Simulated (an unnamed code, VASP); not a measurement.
# Cross-check of Al61GaO93 (amorphous Al2O3) between VASP and the unnamed code

One calculation is typed for both programs; each brings its own data sets. How far apart do they land? Of the first pair: The structure shown is the start of the unnamed-code relaxation below; VASP solves that cell, so the two are compared at the walk's first step.

Method: plane waves, with VASP 6.6.1 beside it; RPBE, in the unnamed code.

### Step 1. The starting structure

The cell holds 155 atoms: 61 Al, 1 Ga and 93 O. Its edges and angles: a = 11.819 Å, b = 11.819 Å, c = 11.819 Å, α = 90.0°, β = 90.0°, γ = 90.0°. It derives from Al2O3 (amorphous Al2O3). As first built, before any earlier steps moved the atoms or strained the cell (in the runner's words): 155 atoms (62 Al, 93 O) placed at random at 3.18 g/cm^3, melted at 5000 K for 10 ps at fixed volume with the Morse and Coulomb pair potential with partial charges (Pedone, Malavasi, Menziani, Cormack and Segre, J. Phys. Chem. B 110, 11780 (2006)). Quenched from 5000 K to 300 K at 20 K/ps and fixed volume, held 5 ps, then minimised at fixed cell. Nearest the centre at fractional (0.439, 0.623, 0.191): Ga62 at 0.00 Å, O129 at 1.78 Å, O83 at 1.83 Å, O120 at 1.84 Å, O86 at 1.91 Å, O72 at 2.01 Å, Al55 at 2.91 Å, O78 at 3.09 Å.

### Step 2. The unnamed code: relaxation, RPBE

The unnamed code runs on its default PAW (the set named soft_2) files.

The two programs are compared at the cell with which this relaxation starts, whose forces are those of its first step.

File input.yaml:

```yaml
crystal:
  lattice:
    - [11.8191, 0.0, 0.0]
    - [0.0, 11.8191, 0.0]
    - [0.0, 0.0, 11.8191]
  atoms:
    - { symbol: Al, position: [0.68313, 0.31262, 0.47211] }
    - { symbol: Al, position: [0.21087, 0.26019, 0.51358] }
    - { symbol: Al, position: [0.15766, 0.37819, 0.19414] }
[... 1 atom line left out ...]
    - { symbol: Ga, position: [0.43944, 0.62277, 0.19137], spin: 0.6 }
[... 2 atom lines left out ...]
    - { symbol: Al, position: [0.92705, 0.53711, 0.23359] }
[... 4 atom lines left out ...]
    - { symbol: Al, position: [0.98519, 0.21088, 0.06228] }
[... 7 atom lines left out ...]
    - { symbol: Al, position: [0.69397, 0.67384, 0.62546] }
[... 1 atom line left out ...]
    - { symbol: Al, position: [0.78341, 0.19348, 0.25799] }
[... 3 atom lines left out ...]
    - { symbol: Al, position: [0.12908, 0.49218, 0.55617] }
[... 3 atom lines left out ...]
    - { symbol: Al, position: [0.28474, 0.38447, 0.73628] }
    - { symbol: Al, position: [0.21588, 0.86983, 0.3582] }
[... 3 atom lines left out ...]
    - { symbol: Al, position: [0.73574, 0.43896, 0.81718] }
[... 15 atom lines left out ...]
    - { symbol: Al, position: [0.47637, 0.20601, 0.23265] }
    - { symbol: Al, position: [0.17597, 0.63025, 0.12498] }
[... 1 atom line left out ...]
    - { symbol: Al, position: [0.10141, 0.07773, 0.37035] }
    - { symbol: Al, position: [0.29468, 0.6186, 0.39058] }
[... 1 atom line left out ...]
    - { symbol: Al, position: [0.21652, 0.1263, 0.15809] }
    - { symbol: Al, position: [0.45532, 0.82803, 0.36385] }
[... 2 atom lines left out ...]
    - { symbol: Al, position: [0.50171, 0.9463, 0.61511] }
    - { symbol: O, position: [0.62189, 0.45262, 0.43015] }
[... 3 atom lines left out ...]
    - { symbol: O, position: [0.23096, 0.3981, 0.31972] }
[... 4 atom lines left out ...]
    - { symbol: O, position: [0.45628, 0.67996, 0.35096], spin: 0.6 }
    - { symbol: O, position: [0.26865, 0.76108, 0.44502] }
[... 1 atom line left out ...]
    - { symbol: O, position: [0.68399, 0.65474, 0.42819] }
[... 2 atom lines left out ...]
    - { symbol: O, position: [0.64085, 0.67302, 0.03291] }
[... 4 atom lines left out ...]
    - { symbol: O, position: [0.57741, 0.56268, 0.22809], spin: 0.6 }
[... 2 atom lines left out ...]
    - { symbol: O, position: [0.284, 0.62274, 0.23566], spin: 0.6 }
[... 6 atom lines left out ...]
    - { symbol: O, position: [0.47909, 0.35341, 0.27201] }
[... 2 atom lines left out ...]
    - { symbol: O, position: [0.56298, 0.84591, 0.9068] }
    - { symbol: O, position: [0.4662, 0.65683, 0.82808] }
[... 3 atom lines left out ...]
    - { symbol: O, position: [0.32718, 0.86268, 0.92724] }
[... 7 atom lines left out ...]
    - { symbol: O, position: [0.65521, 0.40558, 0.1048] }
    - { symbol: O, position: [0.22868, 0.64452, 0.98003] }
    - { symbol: O, position: [0.60009, 0.86983, 0.32714] }
[... 3 atom lines left out ...]
    - { symbol: O, position: [0.41594, 0.35602, 0.95954] }
[... 1 atom line left out ...]
    - { symbol: O, position: [0.2039, 0.46604, 0.08582] }
[... 2 atom lines left out ...]
    - { symbol: O, position: [0.43229, 0.53687, 0.06136], spin: 0.6 }
    - { symbol: O, position: [0.44705, 0.8505, 0.50975] }
[... 5 atom lines left out ...]
    - { symbol: O, position: [0.77921, 0.49684, 0.27735] }
    - { symbol: O, position: [0.47943, 0.95245, 0.09138] }
    - { symbol: O, position: [0.44763, 0.75683, 0.12387], spin: 0.6 }
[... 1 atom line left out ...]
    - { symbol: O, position: [0.19397, 0.80764, 0.11344] }
[... 4 atom lines left out ...]
    - { symbol: O, position: [0.3936, 0.50832, 0.43935] }
[... 9 atom lines left out ...]
    - { symbol: O, position: [0.61058, 0.49155, 0.89248] }
    - { symbol: O, position: [0.14882, 0.59019, 0.44672] }
[... 3 atom lines left out ...]
    - { symbol: O, position: [0.34393, 0.89238, 0.27971] }
[... 2 atom lines left out ...]
    - { symbol: O, position: [0.77715, 0.7134, 0.20531] }
    - { symbol: O, position: [0.94375, 0.89019, 0.16103] }
magnetization:
  spin_polarized: true
kpoints:
  mp_grid: { grid: [1, 1, 1] }
hamiltonian:
  xc: rpbe
scf:
  occupations: { method: fermi_dirac, width: 0.025 }
  lower_state_search: "off"
output:
  forces: true
  eigenvalues: true
relax:
  f_tol: 0.05
  max_steps: 90
```

Run with:

```
> dft run input.yaml --threads 4 --pin off --max-ram 8192MiB --backend cpu --events-out ev --progress --plain --runs-dir out
```

Numbers of over 12 decimals in the logs are rounded to 6 here.

What it wrote:

```text
Engine: dft, x86_64-unknown-linux-gnu
Pseudopotentials: kind: paw
Pseudopotential: Al, paw, valence charge 3, recommended cutoff 420 eV (normal), Al.paw
Pseudopotential: Ga, paw, valence charge 13, recommended cutoff 420 eV (normal), Ga.paw
Pseudopotential: O, paw, valence charge 6, recommended cutoff 420 eV (normal), O.paw
Functional definition: RPBE
  parameter kappa = 0.804
  parameter beta = 0.066725
  exchange = rpbe_x(kappa = kappa, mu = beta*pi^2/3)
  correlation = pbe_c(beta = beta)
Crystal: 155 atoms, lattice volume = 1651.023 Å³
Basis set: ecut = 420 eV, 32423 PW (Γ), exchange–correlation on 160×160×160 points (8 copies of the dense FFT grid, shifted against one another)
Bands: 534, of which v1, the nominal top of the filled ones, is band 377 counted from 1 (376 counted from 0)
Symmetry: 1 space group operations
Space group: P1 (ITA 1), of the structure as read, at distance tolerance 1.2e-4 Å
Magnetic group: BNS 1.1 (UNI 1), of the structure as read, at distance tolerance 1.2e-4 Å
k-points: 1
Non-local potential: Al, projectors of the file, l = 0: 2, l = 1: 2, l = 2: 1
Non-local potential: Ga, projectors of the file, l = 0: 2, l = 1: 2, l = 2: 3, l = 3: 1
Non-local potential: O, projectors of the file, l = 0: 2, l = 1: 2, l = 2: 1
PAW form: soft (Blöchl's): semilocal exchange-correlation on the pseudo side does not see the compensation charge
PAW frozen core: Al, regenerated for the run's functional, and the local potential with it (the file was generated under x = pbe(κ = 0.804, μ = 0.219515), c = pbe(β = 0.066725))
PAW frozen core: Ga, regenerated for the run's functional, and the local potential with it (the file was generated under x = pbe(κ = 0.804, μ = 0.219515), c = pbe(β = 0.066725))
PAW frozen core: O, regenerated for the run's functional, and the local potential with it (the file was generated under x = pbe(κ = 0.804, μ = 0.219515), c = pbe(β = 0.066725))
PAW one-centre angular grid: Al, 110 points (default); XC on 64 Gauss nodes
PAW one-centre angular grid: Ga, 590 points (default); XC on 64 Gauss nodes
PAW one-centre angular grid: O, 110 points (default); XC on 64 Gauss nodes
Initial density: superposition of atomic densities (chi_scale 0.1, normalization cell, long waves kept (reshape's long-wave potential 0.40 eV rms))
Starting moments: Σ|m| = 3.6 μB on 6 of 155 sites
Initial wavefunctions: pseudopotential atomic-orbital guess
Functional: x = rpbe, c = pbe(β = 0.066725)
SCF iter   1: F=—  HF=-89969.345269 eV  |F-HF|=—  |Δ(HF+E_count)|=         —  Δρ=6.83e-2 (↑6.23e-2 ↓6.83e-2)  dr2=2.84e2  dr2_m=2.05e0  M=0.000 μB ∫|m|=0.532 μB  β_m=0.30  ethr=3.10e-3  ⟨swp⟩=6.0  Hψ=4589  notcnv=0  defer=105
preconditioner: auto → Resta (q_TF=auto, 2.394 Å⁻¹)  ε∞=3.1  [insulator: Δε(μ)=4.750 eV  Ē_g=17.182 eV  σ=0.025 eV  W_gap=1.00  n_scr=388 (ndim 8)  ℏωp=25.1 eV  f_vac=0.003  D(μ)=0.00/eV (n_scr^D=0)  ε∞_Penn≈3.1]
spin=Collinear: Resta preconditioning applied to the charge; magnetization (m = ρ↑ − ρ↓) channel mixes plain (no charge-response kernel on spin).
SCF iter   2: F=—  HF=-89907.186289 eV  |F-HF|=—  |Δ(HF+E_count)|=    6.22e1  Δρ=3.29e-2 (↑2.87e-2 ↓3.29e-2)  dr2=6.72e1  dr2_m=1.05e0  M=0.000 μB ∫|m|=0.434 μB  β_m=0.30  ethr=3.10e-3  ⟨swp⟩=2.0  Hψ=1998  notcnv=0  defer=300
SCF iter   3: F=—  HF=-89893.144720 eV  |F-HF|=—  |Δ(HF+E_count)|=    1.40e1  Δρ=1.81e-2 (↑1.77e-2 ↓1.81e-2)  dr2=1.03e1  dr2_m=5.42e-1  M=0.000 μB ∫|m|=0.360 μB  β_m=0.30  ethr=3.10e-3  ⟨swp⟩=3.5  Hψ=1548  notcnv=0  defer=300
SCF iter   4: F=—  HF=-89893.277137 eV  |F-HF|=—  |Δ(HF+E_count)|=   1.32e-1  Δρ=5.70e-3 (↑5.70e-3 ↓4.37e-3)  dr2=3.22e-1  dr2_m=2.81e-1  M=0.000 μB ∫|m|=0.289 μB  β_m=0.30  ethr=1.36e-3  ⟨swp⟩=2.0  Hψ=1812  notcnv=0  defer=300
SCF iter   5: F=—  HF=-89893.525544 eV  |F-HF|=—  |Δ(HF+E_count)|=   2.48e-1  Δρ=3.92e-3 (↑3.92e-3 ↓3.18e-3)  dr2=1.22e-1  dr2_m=1.50e-1  M=0.000 μB ∫|m|=0.230 μB  β_m=0.30  ethr=4.27e-5  ⟨swp⟩=2.0  Hψ=1581  notcnv=0  defer=300
SCF iter   6: F=—  HF=-89893.693809 eV  |F-HF|=—  |Δ(HF+E_count)|=   1.68e-1  Δρ=2.48e-3 (↑2.48e-3 ↓2.39e-3)  dr2=2.48e-2  dr2_m=8.10e-2  M=0.000 μB ∫|m|=0.182 μB  β_m=0.30  ethr=1.62e-5  ⟨swp⟩=3.0  Hψ=1376  notcnv=0  defer=300
SCF iter   7: F=—  HF=-89893.751819 eV  |F-HF|=—  |Δ(HF+E_count)|=   5.80e-2  Δρ=1.75e-3 (↑1.70e-3 ↓1.75e-3)  dr2=3.65e-3  dr2_m=4.43e-2  M=0.000 μB ∫|m|=0.144 μB  β_m=0.30  ethr=3.29e-6  ⟨swp⟩=2.0  Hψ=1836  notcnv=0  defer=300
Mixer restart at iter 7: flushing history
spin-set hold released at iteration 7 (site moments contracting): the magnetisation degrees of freedom join the quasi-Newton model from the next iteration; the mixer history was flushed
[...]
- { symbol: Al, position: [0.855492, 0.851229, 0.542668] }
    - { symbol: Al, position: [0.693462, 0.191368, 0.843608] }
    - { symbol: Al, position: [0.153583, 0.595517, 0.811681] }
    - { symbol: Al, position: [0.475963, 0.206608, 0.231729] }
    - { symbol: Al, position: [0.174570, 0.630840, 0.125228] }
    - { symbol: Al, position: [0.716947, 0.766106, 0.335591] }
    - { symbol: Al, position: [0.101364, 0.077589, 0.369884] }
    - { symbol: Al, position: [0.295218, 0.619796, 0.394569] }
    - { symbol: Al, position: [0.307764, 0.494656, 0.979999] }
    - { symbol: Al, position: [0.216238, 0.126624, 0.157853] }
    - { symbol: Al, position: [0.455642, 0.829657, 0.365071] }
    - { symbol: Al, position: [0.190975, 0.788162, 0.945205] }
    - { symbol: Al, position: [0.624413, 0.017081, 0.365032] }
    - { symbol: Al, position: [0.501165, 0.947605, 0.615812] }
    - { symbol: O, position: [0.622624, 0.452253, 0.431127] }
    - { symbol: O, position: [0.348887, 0.248742, 0.454118] }
    - { symbol: O, position: [0.607861, 0.993168, 0.717756] }
    - { symbol: O, position: [0.842943, 3.331193993755944e-5, 0.576997] }
    - { symbol: O, position: [0.230957, 0.397425, 0.320500] }
    - { symbol: O, position: [0.906166, 0.216808, 0.346695] }
    - { symbol: O, position: [0.743570, 0.180520, 0.519602] }
    - { symbol: O, position: [0.231696, 0.389198, 0.592449] }
    - { symbol: O, position: [0.725754, 0.812672, 0.594390] }
    - { symbol: O, position: [0.454886, 0.681694, 0.357765] }
    - { symbol: O, position: [0.266297, 0.762159, 0.447723] }
    - { symbol: O, position: [0.973359, 0.013131, 0.400510] }
    - { symbol: O, position: [0.684859, 0.654574, 0.429276] }
    - { symbol: O, position: [0.747585, 0.314843, 0.908481] }
    - { symbol: O, position: [0.180100, 0.150380, 0.615749] }
    - { symbol: O, position: [0.640249, 0.672471, 0.033123] }
    - { symbol: O, position: [0.782385, 0.131942, 0.740172] }
    - { symbol: O, position: [0.00642103, 0.955551, 0.736189] }
    - { symbol: O, position: [0.140528, 0.333696, 0.796027] }
    - { symbol: O, position: [0.841768, 0.507725, 0.079865] }
    - { symbol: O, position: [0.580289, 0.563510, 0.232829] }
    - { symbol: O, position: [0.274334, 0.503680, 0.829385] }
    - { symbol: O, position: [0.698934, 0.692650, 0.783407] }
    - { symbol: O, position: [0.277425, 0.624834, 0.240034] }
[...]
- { symbol: O, position: [0.996695, 0.786594, 0.551951] }
    - { symbol: O, position: [0.940468, 0.722171, 0.750056] }
    - { symbol: O, position: [0.017916, 0.071284, 0.021420] }
    - { symbol: O, position: [0.343693, 0.891551, 0.279942] }
    - { symbol: O, position: [0.819046, 0.586327, 0.596034] }
    - { symbol: O, position: [0.576035, 0.180108, 0.127620] }
    - { symbol: O, position: [0.777672, 0.712091, 0.205184] }
    - { symbol: O, position: [0.943528, 0.889886, 0.161054] }
```

It took 2.8 min on 4 threads of Intel Xeon 6975P-C (Granite Rapids), shared host; peak memory 4.4 GiB.

### Step 3. VASP: single point, RPBE, start cell, pair 1

The same cell, functional, mesh and smearing now go to VASP, with its own data sets.

Lines of VASP's logs that name or quote its potential files are left out.

File INCAR:

```
SYSTEM = Al61GaO93
PREC = Accurate
ENCUT = 520
EDIFF = 1E-06
NELM = 200
ISMEAR = -1
SIGMA = 0.025
LREAL = Auto
ALGO = Normal
GGA = RP
NBANDS = 485
ISPIN = 2
MAGMOM = 0 0 0 0 -0 0 0 0 -0 0 -0 0 0 -0 0 0 0 0 -0 0 0 0 -0 0 0 -0 0 -0 0 0 0 0 0 0 -0 0 0 0 0 0 0 0 0 0 0 0 0 0 0 0 0 0 0 0 -0 0 0 -0 0 0 0 0 -0 0 -0 -0 0 -0 -0 -0 -0 0 -0 0 -0 -0 -0 -0 0 0 -0 -0 0 -0 -0 0 0 -0 0 -0 0 0 -0 -0 -0 -0 -0 -0 -0 -0 -0 -0 -0 -0 -0 -0 0 0 0 0 0 -0 -0 -0 0 0 0 0 0 -0 0 0 -0 -0 0 -0 -0 0 -0 -0 -0 -0 -0 0 -0 -0 -0 -0 -0 -0 -0 0 0 -0 -0 -0 0 -0 -0 -0 0 0 -0 -0 -0
LORBIT = 11
LWAVE = .FALSE.
LCHARG = .FALSE.
ISIF = 2
LASPH = .TRUE.
GGA_COMPAT = .FALSE.
```

File POSCAR:

```
Al61GaO93
1.0
   11.8191000000      0.0000000000      0.0000000000
    0.0000000000     11.8191000000      0.0000000000
    0.0000000000      0.0000000000     11.8191000000
Al Ga O
61 1 93
Direct
    0.6831315413      0.3126210964      0.4721087054
    0.2108705401      0.2601890161      0.5135839446
    0.1576600587      0.3781929250      0.1941433781
[... 1 atom line left out ...]
    0.3458808200      0.8765472836      0.1270739735
[... 2 atom lines left out ...]
    0.6250475925      0.4177983095      0.2713573792
[... 4 atom lines left out ...]
    0.3669737967      0.3767884187      0.3693682260
[... 7 atom lines left out ...]
    0.5393727103      0.5804333663      0.4451100338
[... 1 atom line left out ...]
    0.5350999653      0.4353038725      0.0133681922
[... 3 atom lines left out ...]
    0.5743415319      0.8242759601      0.0645311403
[... 3 atom lines left out ...]
    0.2158793817      0.8698293440      0.3581998629
    0.7081334450      0.5836485012      0.1470331920
[... 3 atom lines left out ...]
    0.6063575061      0.6426039208      0.8899662411
[... 15 atom lines left out ...]
    0.1759694055      0.6302510343      0.1249841358
    0.7167804655      0.7671565517      0.3358800585
[... 1 atom line left out ...]
    0.2946840284      0.6186004010      0.3905796550
    0.3088813869      0.4959514684      0.9813522180
[... 1 atom line left out ...]
    0.4553223173      0.8280325913      0.3638517315
    0.1911820697      0.7879533975      0.9449704292
[... 2 atom lines left out ...]
    0.4394412434      0.6227716154      0.1913682091
    0.6218916838      0.4526232962      0.4301511959
[... 3 atom lines left out ...]
    0.2309566718      0.3981013783      0.3197197756
[... 4 atom lines left out ...]
    0.4562783968      0.6799587109      0.3509573487
    0.2686498972      0.7610816390      0.4450169641
[... 1 atom line left out ...]
    0.6839860903      0.6547368243      0.4281882715
[... 2 atom lines left out ...]
    0.6408525184      0.6730207884      0.0329128275
[... 4 atom lines left out ...]
    0.5774128318      0.5626824377      0.2280884331
[... 2 atom lines left out ...]
    0.2839979355      0.6227377719      0.2356609217
[... 6 atom lines left out ...]
    0.4790889323      0.3534110042      0.2720088670
[... 2 atom lines left out ...]
    0.5629785686      0.8459104331      0.9068033945
    0.4662030104      0.6568266619      0.8280833566
[... 3 atom lines left out ...]
    0.3271822728      0.8626798995      0.9272364224
[... 7 atom lines left out ...]
    0.6552106336      0.4055807972      0.1047964735
    0.2286806948      0.6445160799      0.9800323206
    0.6000879932      0.8698293440      0.3271399684
[... 3 atom lines left out ...]
    0.4159369157      0.3560169556      0.9595400665
[... 1 atom line left out ...]
    0.2038987740      0.4660422536      0.0858187172
[... 2 atom lines left out ...]
    0.4322917989      0.5368682895      0.0613583099
    0.4470475755      0.8504962307      0.5097511655
[... 5 atom lines left out ...]
    0.7792133073      0.4968398609      0.2773476830
    0.4794273676      0.9524498481      0.0913775161
    0.4476313763      0.7568258158      0.1238672995
[... 1 atom line left out ...]
    0.1939741605      0.8076418678      0.1134434940
[... 4 atom lines left out ...]
    0.3936001895      0.5083212766      0.4393481737
[... 9 atom lines left out ...]
    0.6105794857      0.4915518102      0.8924791228
    0.1488184380      0.5901887623      0.4467176012
[... 3 atom lines left out ...]
    0.3439263565      0.8923775922      0.2797082688
[... 2 atom lines left out ...]
    0.7771488523      0.7133961131      0.2053117412
    0.9437520623      0.8901862240      0.1610274894
```

File KPOINTS:

```
Automatic mesh
0
Gamma
1 1 1
0 0 0
```

The projector-augmented-wave data sets are Al, Ga_d and O (PBE family, release 64).

Run with:

```
> export OMP_NUM_THREADS=3
> mpirun -np 1 vasp_gam
```

What it wrote:

```text
[banner, memory and clock lines left out]
running    1 mpi-ranks, on    1 nodes
[...]
Offloading initialized ...    1 GPUs detected
[...]
|                                                                             |
|               ----> ADVICE to this user running VASP <----                  |
|                                                                             |
|     You enforced a specific xc type in the INCAR file but a different       |
|     [... a line on the potential file left out ...]
|     I HOPE YOU KNOW WHAT YOU ARE DOING!                                     |
|                                                                             |

 LDA part: xc-table for (Slater+PW92), standard interpolation
 POSCAR, INCAR and KPOINTS ok, starting setup
[...]
entering main loop
       N       E                     dE             d eps       ncg     rms          rms(c)
DAV:   1     0.775620303842E+04    0.77562E+04   -0.42090E+05  1940   0.159E+03
DAV:   2    -0.444349195337E+03   -0.82006E+04   -0.78268E+04  2508   0.402E+02
DAV:   3    -0.121032318916E+04   -0.76597E+03   -0.75757E+03  2262   0.139E+02
DAV:   4    -0.123686019667E+04   -0.26537E+02   -0.26410E+02  2480   0.281E+01
[...]
DAV:  17    -0.108154200274E+04   -0.23585E-05   -0.41818E-05  2432   0.185E-02    0.154E-02
DAV:  18    -0.108154200201E+04    0.72987E-06   -0.50078E-05  2248   0.150E-02    0.738E-03
DAV:  19    -0.108154200282E+04   -0.80743E-06   -0.84275E-06  2280   0.523E-03
   1 F= -.10815420E+04 E0= -.10815420E+04  d E =-.823725E-11  mag=    -0.0000
```

OUTCAR, selected parts (step 3):

```text
 magnetization (x)
# of ion       s       p       d       tot
------------------------------------------
    1       -0.000  -0.000   0.000  -0.000
    2       -0.000   0.000   0.000  -0.000
    3        0.000  -0.000   0.000  -0.000
    4        0.000   0.000   0.000   0.000
    5       -0.000  -0.000   0.000  -0.000
    6       -0.000  -0.000   0.000  -0.000
[...]
153       -0.000   0.000   0.000   0.000
  154       -0.000   0.000   0.000   0.000
  155        0.000  -0.000   0.000  -0.000
--------------------------------------------------
tot         -0.000   0.000   0.000   0.000
```

The run ends at a pressure of 5.59 GPa, with forces up to 2.0 eV/Å.

### Step 4. Comparison

Known differences besides the potentials themselves: the cutoff is 420 eV in the unnamed code and 520 eV in VASP (PREC = Accurate, projectors in real space); the unnamed code makes its cores anew for this functional, VASP keeps those of its PBE data sets. Total energies have different zeros and are not compared.

Forces on 7 of the 155 atoms, those with the largest forces and the largest differences (eV/Å; atoms numbered as in POSCAR):

```csv
atom,"unnamed code x, y, z","VASP x, y, z"
Al8,"-0.046, -0.072, 0.014","-0.056, -0.078, 0.016"
Ga62,"-0.377, -0.642, 0.495","-0.348, -0.615, 0.425"
O72,"0.111, 0.363, 0.996","0.123, 0.381, 1.056"
O83,"1.439, -0.590, 0.437","1.460, -0.611, 0.429"
O86,"-1.260, 0.062, 0.410","-1.306, 0.062, 0.423"
O120,"-0.046, -0.925, -1.431","-0.048, -0.958, -1.450"
O129,"0.114, 1.812, -0.908","0.124, 1.811, -0.897"
```

The forces differ by 12 meV/Å r.m.s., which is 6.9 % of the r.m.s. force of 0.172 eV/Å (both taken over all components). Moments aren't recorded for both runs of this pair, so they may hold unlike magnetic states.

### Step 5. The unnamed code: relaxation, RPBE

This run makes the geometry at which the two programs are then compared.

The structure compared here is the end of the unnamed-code relaxation.

This is the run of step 2 again, met here at its other cell.

(Part 1 of 2 ends here.)

[Lines on the potential files, build, host, timing and source positions are cut from VASP's logs without a mark.]

[Logs are printed without paths, hosts, clocks, repeated set-up lines and the standing remarks that a program may print on its own settings, such as how far it seeks lower states.]

[Hosts, paths, dates, database ids (printed as entryN), source tags and the programs' standing remarks are cut or masked in the printed files.]

[VASP runs that did not converge can be left out without a line of their own.]
